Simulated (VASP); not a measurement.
# ZnFe (P4/mmm) in VASP: single point with PBEsol

Aim: the single point of ZnFe with PBEsol.

All numbers are computed with VASP 6.6.1; they aren't measurements. Logs are shortened: lines on timing, memory, paths and dates and some standing lists are left out, and cuts for length are marked.

### 1 The cell of the first run

Symmetry: P4/mmm, No. 123, tetragonal system. Conventional cell: a = 2.493 Å, b = 2.493 Å, c = 4.023 Å, α = 90.00°, β = 90.00°, γ = 90.00°. Zn (site symmetry 4/mmm) has 4 Zn at 2.49 Å and 8 Fe at 2.67 Å within 3.3 Å. Within 3.3 Å of Fe (site symmetry 4/mmm) lie 4 Fe at 2.49 Å and 8 Zn at 2.67 Å.

### 2 Single point, PBEsol, collinear spin, ferromagnetic start

INCAR

```
SYSTEM = ZnFe
PREC = Accurate
ENCUT = 520
EDIFF = 1E-6
ISMEAR = -1
SIGMA = 0.05
LREAL = .FALSE.
LASPH = .TRUE.
NELM = 150
ALGO = Normal
ISIF = 2
LWAVE = .FALSE.
LCHARG = .TRUE.
ISPIN = 2
MAGMOM = 0 2.8
LORBIT = 11
LMAXMIX = 4
GGA = PS
LELF = .TRUE.
LVHAR = .TRUE.
NBANDS = 21
```

KPOINTS

```
Automatic mesh
0
G
  16 16 10
  0 0 0
```

POSCAR

```
ZnFe
1.0
    2.4927130000      0.0000000000      0.0000000000
    0.0000000000      2.4927130000      0.0000000000
    0.0000000000      0.0000000000      4.0234490000
Zn Fe
1 1
Direct
    0.5000000000      0.5000000000      0.5000000000
    0.0000000000      0.0000000000      0.0000000000
```

Potentials or basis: VASP PAW PBE potentials, release 64 (Zn, Fe).

Launch:

```console
cat potpaw_PBE.64/Zn/POTCAR potpaw_PBE.64/Fe/POTCAR > POTCAR
mpirun -np 1 vasp_std > vasp.out
```

OUTCAR:

```text
SYSTEM = ZnFe
   PREC = Accurate
   ENCUT = 520
   EDIFF = 1E-6
   ISMEAR = -1
   LREAL = .FALSE.
   LASPH = .TRUE.
   NELM = 150
   ISIF = 2
   ISPIN = 2
   LORBIT = 11
   GGA = PS

 ion  position               nearest neighbor table
   1  0.500  0.500  0.500-   2 2.67   2 2.67   2 2.67   2 2.67   2 2.67   2 2.67   2 2.67   2 2.67

   2  0.000  0.000  0.000-   1 2.67   1 2.67   1 2.67   1 2.67   1 2.67   1 2.67   1 2.67   1 2.67

  LATTYP: Found a simple tetragonal cell.
 ALAT       =     2.4927130000
 C/A-ratio  =     1.6140843330

  Lattice vectors:

 A1 = (   2.4927130000,   0.0000000000,   0.0000000000)
 A2 = (   0.0000000000,   2.4927130000,   0.0000000000)
 A3 = (   0.0000000000,   0.0000000000,   4.0234490000)

Analysis of symmetry for initial positions (statically):
=====================================================================
 Subroutine PRICEL returns:
 Original cell was already a primitive cell.

 Routine SETGRP: Setting up the symmetry group for a
 simple tetragonal supercell.

 Subroutine GETGRP returns: Found 16 space group operations
 (whereof 16 operations were pure point group operations)
 out of a pool of 16 trial point group operations.

The static configuration has the point symmetry D_4h.

Analysis of symmetry for dynamics (positions and initial velocities):
=====================================================================
 Subroutine PRICEL returns:
 Original cell was already a primitive cell.

 Routine SETGRP: Setting up the symmetry group for a
 simple tetragonal supercell.

 Subroutine GETGRP returns: Found 16 space group operations
 (whereof 16 operations were pure point group operations)
 out of a pool of 16 trial point group operations.

The dynamic configuration has the point symmetry D_4h.

Analysis of structural, dynamic, and magnetic symmetry:
=====================================================================
 Subroutine PRICEL returns:
 Original cell was already a primitive cell.

 Routine SETGRP: Setting up the symmetry group for a
 simple tetragonal supercell.

 Subroutine GETGRP returns: Found 16 space group operations
 (whereof 16 operations were pure point group operations)
 out of a pool of 16 trial point group operations.

The overall configuration has the point symmetry D_4h.

 Subroutine INISYM returns: Found 16 space group operations
 (whereof 16 operations are pure point group operations),
 and found     1 'primitive' translations

----------------------------------------------------------------------------------------

                                     Primitive cell

  volume of cell :      25.0002

  direct lattice vectors                    reciprocal lattice vectors
     2.492713000  0.000000000  0.000000000     0.401169328  0.000000000  0.000000000
     0.000000000  2.492713000  0.000000000     0.000000000  0.401169328  0.000000000
     0.000000000  0.000000000  4.023449000     0.000000000  0.000000000  0.248542979

  length of vectors
     2.492713000  2.492713000  4.023449000     0.401169328  0.401169328  0.248542979

  position of ions in fractional coordinates (direct lattice)
     0.500000000  0.500000000  0.500000000
     0.000000000  0.000000000  0.000000000

  ion indices of the primitive-cell ions
   primitive index   ion index
                 1           1
                 2           2

----------------------------------------------------------------------------------------

 KPOINTS: Automatic mesh

Automatic generation of k-mesh.
 Grid dimensions read from file:
 generate k-points for:   16   16   10

 Generating k-lattice:

  Cartesian coordinates                     Fractional coordinates (reciprocal lattice)
     0.025073083  0.000000000  0.000000000     0.062500000  0.000000000  0.000000000
     0.000000000  0.025073083  0.000000000     0.000000000  0.062500000  0.000000000
     0.000000000  0.000000000  0.024854298     0.000000000  0.000000000  0.100000000

  Length of vectors
     0.025073083  0.025073083  0.024854298

  Shift w.r.t. Gamma in fractional coordinates (k-lattice)
     0.000000000  0.000000000  0.000000000

 Subroutine IBZKPT returns following result:
 ===========================================

 Found    270 irreducible k-points:

 Following reciprocal coordinates:
            Coordinates               Weight
  0.000000  0.000000  0.000000      1.000000
  0.062500  0.000000  0.000000      4.000000
  0.125000  0.000000  0.000000      4.000000
  0.187500  0.000000  0.000000      4.000000
  0.250000  0.000000  0.000000      4.000000
  0.312500  0.000000  0.000000      4.000000
[... 16 lines left out ...]
  0.437500  0.125000  0.000000      8.000000
  0.500000  0.125000  0.000000      4.000000
 [... further k-points ...]
   k-points           NKPTS =    270   k-points in BZ     NKDIM =    270   number of bands    NBANDS=     21
   number of dos      NEDOS =    301   number of ions     NIONS =      2
   total plane-waves  NPLWV =  12000
   dimension x,y,z NGX =    20 NGY =   20 NGZ =   30
   dimension x,y,z NGXF=    40 NGYF=   40 NGZF=   60
   ions per type =               1   1
   NGX,Y,Z   is equivalent  to a cutoff of  13.34, 13.34, 12.40 a.u.
   NGXF,Y,Z  is equivalent  to a cutoff of  26.68, 26.68, 24.79 a.u.
 SYSTEM =  ZnFe
   PREC   = accura    normal or accurate (medium, high low for compatibility)
   ISTART =      0    job   : 0-new  1-cont  2-samecut
   ICHARG =      2    charge: 1-file 2-atom 10-const
   ISPIN  =      2    spin polarized calculation?
   LNONCOLLINEAR =      F non collinear calculations
   LSORBIT =      F    spin-orbit coupling
   LASPH  =      T    aspherical Exc in radial PAW
   ENCUT  =  520.0 eV  38.22 Ry    6.18 a.u.   4.63  4.63  7.48*2*pi/ulx,y,z
   NELM   =    150;   NELMIN=  2; NELMDL= -5     # of ELM steps
   EDIFF  = 0.1E-05   stopping-criterion for ELM
   LREAL  =      F    real-space projection
   EDIFFG = 0.1E-04   stopping-criterion for IOM
   NSW    =      0    number of steps for IOM
   IBRION =     -1    ionic relax: 0-MD 1-quasi-New 2-CG
   NFREE  =      0    steps in history (QN), initial steepest desc. (CG)
   ISIF   =      2    stress and relaxation
   ISYM   =      2    0-nonsym 1-usesym 2-fastsym
   POTIM  = 0.5000    time-step for ionic-motion
   TEBEG  =    0.0;   TEEND  =   0.0 temperature during run
   PSTRESS=    0.0 pullay stress
   NELECT =      20.0000    total number of electrons
   NUPDOWN=      -1.0000    fix difference up-down
   EMIN   =  10.00;   EMAX   =-10.00  energy-range for DOS
   EFERMI =   0.00;   METHOD = LEGACY
   ISMEAR =    -1;   SIGMA  =   0.05  broadening in eV -4-tet -1-fermi 0-gaus
   EFERMI_NEDOS =   21; number of points for ismear=-14 and -15
   IALGO  =     38    algorithm
   IMIX   =      4    mixing-type and parameters
     AMIX     =   0.40;   BMIX     =  1.00
     AMIX_MAG =   1.60;   BMIX_MAG =  1.00
  volume/ion in A,a.u.               =      12.50        84.35
  Fermi-wavevector in a.u.,A,eV,Ry     =   1.519744  2.871900 31.424318  2.309622
  Thomas-Fermi vector in A             =   2.628689
   LORBIT       =     11    0 simple, 1 ext, 2 COOP (PROOUT), +10 PAW based schemes
   GGA     = PS    functional components
   LHFCALC =     F    Hartree Fock is set to
   AEXX    =    0.0000 exact exchange contribution
   IVDW    =     0    specifies the selected vdW correction
   LEPSILON=     F    determine dielectric tensor
   LRPA    =     F    only Hartree local field effects (RPA)
 spin polarized calculation
  energy-cutoff  :      520.00
  volume of cell :       25.00
 maximum number of plane-waves:       699
 NGX is ok and might be reduce to    20
   NGX =  9   NGY =  9   NGZ = 15

 number of electron      20.0000029 magnetization       2.3173388

 Free energy of the ion-electron system (eV)
  ---------------------------------------------------
  ext. energy  EPLUGINS =         0.00000000
  ---------------------------------------------------
  free energy    TOTEN  =       -10.47706267 eV

  energy without entropy =      -10.46923683  energy(sigma->0) =      -10.47314975

 E-fermi :   4.4791     XC(G=0): -12.7477

 val. band max:        4.4783702673   @ k =   0.2500   0.1875   0.5000
 cond. band min:       4.4801240507   @ k =   0.4375   0.4375   0.5000
 fundamental gap:      0.0017537835
 Fermi energy:         4.4791347327

 spin component 1

 k-point     1 :       0.0000    0.0000    0.0000
  band No.  band energies     occupation
      1      -5.6753      1.00000
      2      -3.6983      1.00000
      3      -3.4234      1.00000
      4      -2.4462      1.00000
      5      -2.4462      1.00000
      6      -2.1932      1.00000
[... 13 lines left out ...]
     20      28.5516      0.00000
     21      28.5516      0.00000
[... 529 lines left out ...]
 k-point    24 :       0.5000    0.1250    0.0000
  band No.  band energies     occupation
      1      -3.2544      1.00000
      2      -3.2513      1.00000
      3      -2.9107      1.00000
      4      -2.6765      1.00000
      5      -2.4994      1.00000
      6       0.2196      1.00000
[... 13 lines left out ...]
     20      29.0807      0.00000
     21      29.4491      0.00000

 [... further k-points ...]

 spin component 2

 k-point     1 :       0.0000    0.0000    0.0000
  band No.  band energies     occupation
      1      -5.6209      1.00000
      2      -3.7149      1.00000
      3      -3.3986      1.00000
      4      -2.4226      1.00000
      5      -2.4226      1.00000
      6      -2.1854      1.00000
[... 13 lines left out ...]
     20      28.9785      0.00000
     21      28.9785      0.00000
[... 529 lines left out ...]
 k-point    24 :       0.5000    0.1250    0.0000
  band No.  band energies     occupation
      1      -3.2791      1.00000
      2      -3.2372      1.00000
      3      -2.8963      1.00000
      4      -2.6810      1.00000
      5      -2.4712      1.00000
      6       0.6730      1.00000
[... 13 lines left out ...]
     20      29.0993      0.00000
     21      29.8365      0.00000

 [... further k-points ...]

------------------------ aborting loop because EDIFF is reached ----------------------------------------

  FORCE on cell =-STRESS in cart. coord.  units (eV):
  Direction    XX          YY          ZZ          XY          YZ          ZX
  --------------------------------------------------------------------------------------
  -------------------------------------------------------------------------------------
  Total       -0.2122078     -0.2122078     -1.6791801      0.0000000     -0.0000000      0.0000000
  in kB      -13.5996874    -13.5996874   -107.6130168      0.0000000     -0.0000000      0.0000000
  external PRESSURE =     -44.9374639 kB  Pullay stress =       0.0000000 kB

 VOLUME and BASIS-vectors are now :
 -----------------------------------------------------------------------------
  energy-cutoff  :      520.00
  volume of cell :       25.00
      direct lattice vectors                 reciprocal lattice vectors
     2.492713000  0.000000000  0.000000000     0.401169328  0.000000000  0.000000000
     0.000000000  2.492713000  0.000000000     0.000000000  0.401169328  0.000000000
     0.000000000  0.000000000  4.023449000     0.000000000  0.000000000  0.248542979

 POSITION                                       TOTAL-FORCE (eV/Angst)
 -----------------------------------------------------------------------------------
      1.24636      1.24636      2.01172         0.000000      0.000000      0.000000
      0.00000      0.00000      0.00000         0.000000      0.000000      0.000000
 -----------------------------------------------------------------------------------
    total drift:                               -0.000000      0.000000      0.000000

  FREE ENERGIE OF THE ION-ELECTRON SYSTEM (eV)
  ---------------------------------------------------
  free  energy   TOTEN  =       -10.4770626741 eV

  energy  without entropy=      -10.4692368255  energy(sigma->0) =      -10.47314975

 total charge

# of ion       s       p       d       tot
------------------------------------------
    1        0.626   0.595   9.731  10.951
    2        0.423   0.450   6.241   7.113
--------------------------------------------------
tot          1.048   1.045  15.972  18.065

 magnetization (x)

# of ion       s       p       d       tot
------------------------------------------
    1       -0.015  -0.059   0.015  -0.060
    2        0.012   0.002   2.367   2.380
--------------------------------------------------
tot         -0.004  -0.057   2.382   2.321
```

Run time: 2.8 min. Hardware: 1 thread of Intel Xeon Platinum 8259CL at 2.50GHz (Skylake/Cascade Lake), shared host; peak memory 0.32 GiB.

Results:

```yaml
Free_energy: -10.4771 eV
Pressure: -4.5 GPa
Net_moment: 2.32 μB per cell
Site_moments: Zn -0.06; Fe +2.38 μB
Valence_electrons_inside_the_program's_atomic_spheres: Zn 10.95; Fe 7.11
```

Caveat: the stress differs along the axes, from -11 to -1 GPa; the PAW data sets were made with another functional, which shifts forces and pressure a little.
